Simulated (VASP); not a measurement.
Write the native input for VASP 6.6.1 that does the following.

| Quantity | Value |
| --- | --- |
| Task | single point |
| Functional | PBEsol |
| Potentials or basis | VASP PAW PBE potentials, release 64 (La, Zn) |
| Cutoff | 500 eV |
| k mesh | 12 × 12 × 12 |
| Occupations | gaussian, width 0.1 eV |
| Spin | no spin polarisation |
| Dipole correction | no |
| Further INCAR settings | ALGO = Normal; EDIFF = 1e-06; NBANDS = 18 |

The structure of LaZn lies in POSCAR:

```
LaZn
1.0
    3.6893445234      0.0000000000      0.0000000000
    0.0000000000      3.6893445234      0.0000000000
    0.0000000000      0.0000000000      3.6893445234
La Zn
1 1
Direct
    0.5000000000      0.5000000000      0.5000000000
    0.0000000000      0.0000000000      0.0000000000
```

The input as run:

INCAR

```
PREC = Accurate ; ENCUT = 500
EDIFF = 1E-6 ; ISMEAR = 0
SIGMA = 0.1 ; LREAL = False
LASPH = True ; NELM = 200
ALGO = Normal ; ISIF = 2
LWAVE = False ; LCHARG = False
GGA = PS ; NBANDS = 18
GGA_COMPAT = False ; LMAXMIX = 6
```

KPOINTS

```
regular mesh
0
Gamma
  12 12 12
```

Potentials or basis: VASP PAW PBE potentials, release 64 (La, Zn).

The run is started by

```sh
$ cat potpaw_PBE.64/La/POTCAR potpaw_PBE.64/Zn/POTCAR > POTCAR
$ mpirun -np 1 vasp_std > vasp.out
```

Results of the run:

```yaml
Pressure: 0.0 GPa
Band_gap_on_the_k_mesh: zero (an odd number of electrons rules out a gap without spin polarisation)
```

Caveat: the PAW data sets were made with another functional, which shifts forces and pressure a little; spin-orbit coupling is left out, which moves the levels of the heavy elements.

It took 69 s on 1 thread of Intel Xeon 8481C, with other jobs on the host, peak memory 0.23 GiB.
